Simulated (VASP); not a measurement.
# ScCu2 (I4/mmm) in VASP: a series of runs, part 2 of 3

VASP 6.6.1.

### 3 Single point, PBEsol

This run uses another cell than the first one, of 14.59 Å³/atom.

Contents of INCAR:

```
SYSTEM = ScCu2
PREC = Accurate ; ENCUT = 520
EDIFF = 1E-7 ; ISMEAR = 0
SIGMA = 0.1 ; LREAL = .FALSE.
LASPH = .TRUE. ; NELM = 80
ALGO = Normal ; ISIF = 2
LWAVE = .FALSE. ; LCHARG = .TRUE.
GGA = PS ; LELF = .TRUE.
LVHAR = .TRUE. ; NBANDS = 24
```

Contents of KPOINTS:

```
regular mesh
0
G
  12 12 12
  0 0 0
```

Contents of POSCAR:

```
ScCu2
1.0
   -1.6269388366      1.6269388366      4.1349751313
    1.6269388366     -1.6269388366      4.1349751313
    1.6269388366      1.6269388366     -4.1349751313
Sc Cu
1 2
Direct
    0.0000000000      0.0000000000      0.0000000000
    0.6738450000      0.6738450000      0.0000000000
    0.3261550000      0.3261550000      0.0000000000
```

Potentials or basis: VASP PAW PBE potentials, release 64 (Sc_sv, Cu).

On the command line:

```sh
> cat potpaw_PBE.64/Sc_sv/POTCAR potpaw_PBE.64/Cu/POTCAR > POTCAR
> mpirun -np 1 vasp_std > vasp.out
```

OUTCAR:

```text
SYSTEM = ScCu2
   PREC = Accurate
   ENCUT = 520
   EDIFF = 1E-7
   ISMEAR = 0
   LREAL = .FALSE.
   LASPH = .TRUE.
   NELM = 80
   ISIF = 2
   GGA = PS

 ion  position               nearest neighbor table
   1  0.000  0.000  0.000-   2 2.70   3 2.70   2 2.71   3 2.71   2 2.71   2 2.71   2 2.71   3 2.71
                             3 2.71   3 2.71
   2  0.674  0.674  0.000-   3 2.62   3 2.62   3 2.62   3 2.62   1 2.70   1 2.71   1 2.71   1 2.71
                             1 2.71
   3  0.326  0.326  0.000-   2 2.62   2 2.62   2 2.62   2 2.62   1 2.70   1 2.71   1 2.71   1 2.71
                             1 2.71

  LATTYP: Found a body centered tetragonal cell.
 ALAT       =     3.2538776732
 C/A-ratio  =     2.5415676596

  Lattice vectors:

 A1 = (  -1.6269388366,   1.6269388366,   4.1349751313)
 A2 = (   1.6269388366,  -1.6269388366,   4.1349751313)
 A3 = (   1.6269388366,   1.6269388366,  -4.1349751313)

Analysis of symmetry for initial positions (statically):
=====================================================================
 Subroutine PRICEL returns:
 Original cell was already a primitive cell.

 Routine SETGRP: Setting up the symmetry group for a
 body centered tetragonal supercell.

 Subroutine GETGRP returns: Found 16 space group operations
 (whereof 16 operations were pure point group operations)
 out of a pool of 16 trial point group operations.

The static configuration has the point symmetry D_4h.

Analysis of symmetry for dynamics (positions and initial velocities):
=====================================================================
 Subroutine PRICEL returns:
 Original cell was already a primitive cell.

 Routine SETGRP: Setting up the symmetry group for a
 body centered tetragonal supercell.

 Subroutine GETGRP returns: Found 16 space group operations
 (whereof 16 operations were pure point group operations)
 out of a pool of 16 trial point group operations.

The dynamic configuration has the point symmetry D_4h.

 Subroutine INISYM returns: Found 16 space group operations
[... 118 lines left out ...]
     AMIX     =   0.40;   BMIX     =  1.00
     AMIX_MAG =   1.60;   BMIX_MAG =  1.00
  volume/ion in A,a.u.               =      14.59        98.48
  Fermi-wavevector in a.u.,A,eV,Ry     =   1.489891  2.815485 30.201856  2.219774
  Thomas-Fermi vector in A             =   2.602742
   LORBIT       =      0    0 simple, 1 ext, 2 COOP (PROOUT), +10 PAW based schemes
   GGA     = PS    functional components
   LHFCALC =     F    Hartree Fock is set to
   AEXX    =    0.0000 exact exchange contribution
   IVDW    =     0    specifies the selected vdW correction
   LEPSILON=     F    determine dielectric tensor
   LRPA    =     F    only Hartree local field effects (RPA)
 non-spin polarized calculation
 Gauss-broadening in eV      SIGMA  =   0.10
  energy-cutoff  :      520.00
  volume of cell :       43.78
 maximum number of plane-waves:      1194
   NGX = 17   NGY = 17   NGZ = 17

 number of electron      32.9999998 magnetization

 Free energy of the ion-electron system (eV)
  ---------------------------------------------------
  ext. energy  EPLUGINS =         0.00000000
  ---------------------------------------------------
  free energy    TOTEN  =       -15.96888224 eV

  energy without entropy =      -15.96216784  energy(sigma->0) =      -15.96552504

 E-fermi :   6.2896     XC(G=0): -11.9877

 val. band max:        6.2842904170   @ k =  -0.1667   0.2500   0.0833
 cond. band min:       6.3023024316   @ k =   0.4167   0.0833   0.0000
 fundamental gap:      0.0180120146
 Fermi energy:         6.2895687517

 k-point     1 :       0.0000    0.0000    0.0000
  band No.  band energies     occupation
      1     -42.7434      2.00000
      2     -21.5198      2.00000
      3     -21.3823      2.00000
      4     -21.3823      2.00000
      5      -1.6270      2.00000
      6       2.3110      2.00000
[... 637 lines left out ...]
     23      13.6247      0.00000
     24      14.7109      0.00000

 [... further k-points ...]

------------------------ aborting loop because EDIFF is reached ----------------------------------------

  FORCE on cell =-STRESS in cart. coord.  units (eV):
  Direction    XX          YY          ZZ          XY          YZ          ZX
  --------------------------------------------------------------------------------------
  -------------------------------------------------------------------------------------
  Total        0.0081557      0.0081557     -0.0819430      0.0000000      0.0000000      0.0000000
  in kB        0.2984664      0.2984664     -2.9987964      0.0000000      0.0000000      0.0000000
  external PRESSURE =      -0.8006212 kB  Pullay stress =       0.0000000 kB

 VOLUME and BASIS-vectors are now :
 -----------------------------------------------------------------------------
  energy-cutoff  :      520.00
  volume of cell :       43.78
      direct lattice vectors                 reciprocal lattice vectors
    -1.626938837  1.626938837  4.134975131     0.000000000  0.307325628  0.120919712
     1.626938837 -1.626938837  4.134975131     0.307325628  0.000000000  0.120919712
     1.626938837  1.626938837 -4.134975131     0.307325628  0.307325628  0.000000000

 POSITION                                       TOTAL-FORCE (eV/Angst)
 -----------------------------------------------------------------------------------
      0.00000      0.00000      0.00000        -0.000000     -0.000000      0.000000
      0.00000      0.00000      5.57266         0.000000      0.000000      0.034263
      0.00000      0.00000      2.69729        -0.000000     -0.000000     -0.034263
 -----------------------------------------------------------------------------------
    total drift:                                0.000000      0.000000     -0.000000

  FREE ENERGIE OF THE ION-ELECTRON SYSTEM (eV)
  ---------------------------------------------------
  free  energy   TOTEN  =       -15.9688822430 eV

  energy  without entropy=      -15.9621678424  energy(sigma->0) =      -15.96552504
```

stdout:

```text
POSCAR found type information on POSCAR ScCu
 POSCAR found :  2 types and       3 ions
 scaLAPACK will be used
 -----------------------------------------------------------------------------
|                                                                             |
|                                                                             |
|     You enforced a specific xc type in the INCAR file but a different       |
|     I HOPE YOU KNOW WHAT YOU ARE DOING!                                     |
|                                                                             |
 -----------------------------------------------------------------------------

 LDA part: xc-table for (Slater+PW92), standard interpolation
 POSCAR, INCAR and KPOINTS ok, starting setup
 FFT: planning ... GRIDC
 FFT: planning ... GRID_SOFT
 FFT: planning ... GRID
 WAVECAR not read
 entering main loop
```

Run time: 4.8 min. Hardware: 1 thread of Oxide Virtual Turin-like, shared host; peak memory 0.29 GiB.

Results:

```yaml
Free_energy: -15.9689 eV
Pressure: -0.1 GPa
Largest_force: 0.034 eV/Å
Band_gap_on_the_k_mesh: zero (an odd number of electrons rules out a gap without spin polarisation)
```

Forces in eV/Å, atoms in the order of the input:
```
Sc   0.000  0.000  0.000
Cu   0.000  0.000  0.034
Cu   0.000  0.000 -0.034
```

Levels at points of the mesh, in eV from the Fermi level:
```tsv
k point	band 14	band 15	band 16	band 17	band 18	band 19
(0.00, 0.00, 0.00)	-2.98	-2.41	-0.92	0.76	1.79	1.79
(0.50, 0.00, 0.00)	-2.43	-2.38	-1.84	0.50	0.64	1.51
(0.50, 0.50, 0.00)	-2.61	-1.84	-1.45	-0.61	1.63	1.67
(0.50, 0.50, 0.50)	-2.76	-2.52	-2.36	0.81	2.56	2.90
```

Caveat: the PAW data sets were made with another functional, which shifts forces and pressure a little.

### 4 Single point, PBEsol

This run uses another cell than the first one, of 15.04 Å³/atom.

Contents of INCAR:

```
PREC     = Accurate       # precision mode
ENCUT    = 520            # plane-wave cutoff, eV
EDIFF    = 1E-6           # SCF threshold, eV
ISMEAR   = 0              # smearing method
SIGMA    = 0.1            # smearing width, eV
LREAL    = F              # projectors in reciprocal space
LASPH    = T              # aspherical terms in the spheres
NELM     = 60             # most SCF steps
ALGO     = Normal         # electronic algorithm
ISIF     = 2              # what is computed and relaxed
LWAVE    = F              # write WAVECAR
LCHARG   = F              # write CHGCAR
GGA      = PS             # functional
NBANDS   = 24             # bands
```

Contents of KPOINTS:

```
regular mesh
0
Gamma
  12 12 12
```

Contents of POSCAR:

```
ScCu2
1.0
   -1.6433736745      1.6433736745      4.1767453840
    1.6433736745     -1.6433736745      4.1767453840
    1.6433736745      1.6433736745     -4.1767453840
Sc Cu
1 2
Direct
    0.0000000000      0.0000000000      0.0000000000
    0.6738450000      0.6738450000      0.0000000000
    0.3261550000      0.3261550000      0.0000000000
```

On the command line:

```sh
> cat potpaw_PBE.64/Sc_sv/POTCAR potpaw_PBE.64/Cu/POTCAR > POTCAR
> mpirun -np 1 vasp_std > vasp.out
```

It took 3.2 min on 1 thread of Oxide Virtual Turin-like, shared host; peak memory 0.29 GiB.

It converged, with:

| Item | Value |
| --- | --- |
| Free energy | -15.9553 eV |
| Pressure | -3.4 GPa |
| Largest force | 0.030 eV/Å |
| Band gap on the k mesh | zero (an odd number of electrons rules out a gap without spin polarisation) |

Forces in eV/Å, atoms in the order of the input:
```
Sc   0.000  0.000  0.000
Cu   0.000  0.000  0.030
Cu   0.000  0.000 -0.030
```

Stress tensor (GPa, compression positive):
```
-3.19  0.00  0.00
 0.00 -3.19  0.00
 0.00  0.00 -3.72
```

Levels at points of the mesh, in eV from the Fermi level:
| k point | band 12 | band 13 | band 14 | band 15 | band 16 | band 17 | band 18 | band 19 | band 20 | band 21 |
| --- | --- | --- | --- | --- | --- | --- | --- | --- | --- | --- |
| (0.00, 0.00, 0.00) | -3.03 | -2.91 | -2.91 | -2.36 | -0.89 | 0.75 | 1.75 | 1.75 | 2.41 | 3.36 |
| (0.50, 0.00, 0.00) | -2.71 | -2.71 | -2.38 | -2.34 | -1.83 | 0.47 | 0.62 | 1.47 | 2.08 | 3.08 |
| (0.50, 0.50, 0.00) | -2.62 | -2.58 | -2.56 | -1.80 | -1.38 | -0.60 | 1.57 | 1.62 | 2.77 | 3.97 |
| (0.50, 0.50, 0.50) | -2.80 | -2.80 | -2.70 | -2.47 | -2.32 | 0.80 | 2.47 | 2.81 | 2.81 | 3.35 |

Caveat: the cell stands under tension; the PAW data sets were made with another functional, which shifts forces and pressure a little.

### 5 Single point, PBEsol

This run uses another cell than the first one, of 15.49 Å³/atom.

Contents of INCAR:

```
SYSTEM = ScCu2
PREC = Accurate
ENCUT = 520
EDIFF = 1E-6
ISMEAR = 0
SIGMA = 0.1
LREAL = .False.
LASPH = .True.
NELM = 100
ALGO = Normal
ISIF = 2
LWAVE = .False.
LCHARG = .False.
GGA = PS
NBANDS = 24
```

Contents of KPOINTS:

```
Automatic mesh
0
Gamma
  12 12 12
  0 0 0
```

Contents of POSCAR:

```
ScCu2
1.0
   -1.6594862086      1.6594862086      4.2176964796
    1.6594862086     -1.6594862086      4.2176964796
    1.6594862086      1.6594862086     -4.2176964796
Sc Cu
1 2
Direct
    0.0000000000      0.0000000000      0.0000000000
    0.6738450000      0.6738450000      0.0000000000
    0.3261550000      0.3261550000      0.0000000000
```

Potentials or basis: VASP PAW PBE potentials, release 64 (Sc_sv, Cu).

On the command line:

```sh
> cat potpaw_PBE.64/Sc_sv/POTCAR potpaw_PBE.64/Cu/POTCAR > POTCAR
> mpirun -np 1 vasp_std > vasp.out
```

OUTCAR:

```text
SYSTEM = ScCu2
   PREC = Accurate
   ENCUT = 520
   EDIFF = 1E-6
   ISMEAR = 0
   LREAL = .False.
   LASPH = .True.
   NELM = 100
   ISIF = 2
   GGA = PS

 ion  position               nearest neighbor table
   1  0.000  0.000  0.000-   2 2.75   3 2.75   2 2.77   3 2.77   2 2.77   2 2.77   2 2.77   3 2.77
                             3 2.77   3 2.77
   2  0.674  0.674  0.000-   3 2.68   3 2.68   3 2.68   3 2.68   1 2.75   1 2.77   1 2.77   1 2.77
                             1 2.77
   3  0.326  0.326  0.000-   2 2.68   2 2.68   2 2.68   2 2.68   1 2.75   1 2.77   1 2.77   1 2.77
                             1 2.77

  LATTYP: Found a body centered tetragonal cell.
[... 846 lines left out ...]
  --------------------------------------------------------------------------------------
  -------------------------------------------------------------------------------------
  Total       -1.6940771     -1.6940771     -1.8980887      0.0000000     -0.0000000      0.0000000
  in kB      -58.4199456    -58.4199456    -65.4552479      0.0000000     -0.0000000      0.0000000
  external PRESSURE =     -60.7650463 kB  Pullay stress =       0.0000000 kB

 VOLUME and BASIS-vectors are now :
 -----------------------------------------------------------------------------
  energy-cutoff  :      520.00
  volume of cell :       46.46
      direct lattice vectors                 reciprocal lattice vectors
    -1.659486209  1.659486209  4.217696480     0.000000000  0.301298075  0.118548123
     1.659486209 -1.659486209  4.217696480     0.301298075  0.000000000  0.118548123
     1.659486209  1.659486209 -4.217696480     0.301298075  0.301298075  0.000000000

 POSITION                                       TOTAL-FORCE (eV/Angst)
 -----------------------------------------------------------------------------------
      0.00000      0.00000      0.00000        -0.000000     -0.000000     -0.000000
      0.00000      0.00000      5.68415        -0.000000     -0.000000      0.025514
      0.00000      0.00000      2.75125         0.000000      0.000000     -0.025514
 -----------------------------------------------------------------------------------
    total drift:                                0.000000      0.000000     -0.000000

  FREE ENERGIE OF THE ION-ELECTRON SYSTEM (eV)
  ---------------------------------------------------
  free  energy   TOTEN  =       -15.9170442760 eV

  energy  without entropy=      -15.9098840858  energy(sigma->0) =      -15.91346418
```

OSZICAR:

```text
N       E                     dE             d eps       ncg     rms          rms(c)
DAV:   1     0.265764956708E+03    0.26576E+03   -0.14211E+04  7952   0.192E+03
DAV:   2    -0.138815524097E+01   -0.26715E+03   -0.25741E+03  7824   0.425E+02
DAV:   3    -0.189754352390E+02   -0.17587E+02   -0.16546E+02 10560   0.147E+02
DAV:   4    -0.192946642440E+02   -0.31923E+00   -0.31862E+00 10984   0.213E+01
DAV:   5    -0.192981246162E+02   -0.34604E-02   -0.34601E-02 11264   0.202E+00    0.165E+01
DAV:   6    -0.191706512238E+02    0.12747E+00   -0.37438E+01  8216   0.136E+02    0.113E+01
DAV:   7    -0.159613265255E+02    0.32093E+01   -0.10686E+01 10392   0.669E+01    0.122E+00
DAV:   8    -0.159622723057E+02   -0.94578E-03   -0.66272E-01 13208   0.104E+01    0.177E+00
DAV:   9    -0.159248036858E+02    0.37469E-01   -0.18074E-01 11560   0.924E+00    0.491E-01
DAV:  10    -0.159172547976E+02    0.75489E-02   -0.14866E-02 12616   0.217E+00    0.126E-01
DAV:  11    -0.159170561100E+02    0.19869E-03   -0.79262E-04 12736   0.419E-01    0.364E-02
DAV:  12    -0.159170513680E+02    0.47420E-05   -0.16282E-04 12904   0.226E-01    0.210E-02
DAV:  13    -0.159170447857E+02    0.65823E-05   -0.38300E-05 12608   0.109E-01    0.341E-03
DAV:  14    -0.159170442760E+02    0.50972E-06   -0.79236E-07  4736   0.186E-02
   1 F= -.15917044E+02 E0= -.15913464E+02  d E =-.716019E-02
```

stdout:

```text
POSCAR found type information on POSCAR ScCu
 POSCAR found :  2 types and       3 ions
 scaLAPACK will be used
 -----------------------------------------------------------------------------
|                                                                             |
|                                                                             |
|     You enforced a specific xc type in the INCAR file but a different       |
|     I HOPE YOU KNOW WHAT YOU ARE DOING!                                     |
|                                                                             |
 -----------------------------------------------------------------------------

 LDA part: xc-table for (Slater+PW92), standard interpolation
 POSCAR, INCAR and KPOINTS ok, starting setup
 FFT: planning ... GRIDC
 FFT: planning ... GRID_SOFT
 FFT: planning ... GRID
 WAVECAR not read
 entering main loop
```

Wall time 3.3 min (1 thread of Oxide Virtual Turin-like, shared host); peak memory 0.29 GiB.

Results:

| Property | Result |
| --- | --- |
| Free energy | -15.9170 eV |
| Pressure | -6.1 GPa |
| Largest force | 0.026 eV/Å |
| Band gap on the k mesh | zero (an odd number of electrons rules out a gap without spin polarisation) |

Forces on the atoms (eV/Å):
```
Sc   0.000  0.000  0.000
Cu   0.000  0.000  0.026
Cu   0.000  0.000 -0.026
```

Stress tensor (GPa, compression positive):
```
-5.84  0.00  0.00
 0.00 -5.84  0.00
 0.00  0.00 -6.55
```

Levels at points of the mesh, in eV from the Fermi level:
| k point | band 14 | band 15 | band 16 | band 17 | band 18 | band 19 |
| --- | --- | --- | --- | --- | --- | --- |
| (0.00, 0.00, 0.00) | -2.85 | -2.32 | -0.86 | 0.73 | 1.71 | 1.71 |
| (0.50, 0.00, 0.00) | -2.34 | -2.29 | -1.82 | 0.45 | 0.59 | 1.43 |
| (0.50, 0.50, 0.00) | -2.51 | -1.76 | -1.32 | -0.58 | 1.51 | 1.57 |
| (0.50, 0.50, 0.50) | -2.64 | -2.43 | -2.28 | 0.78 | 2.38 | 2.71 |

Caveat: the cell stands under tension; the PAW data sets were made with another functional, which shifts forces and pressure a little.

[end of part 2 of 3]

The gap in the log of VASP goes by the Fermi energy; the results here count the filled bands.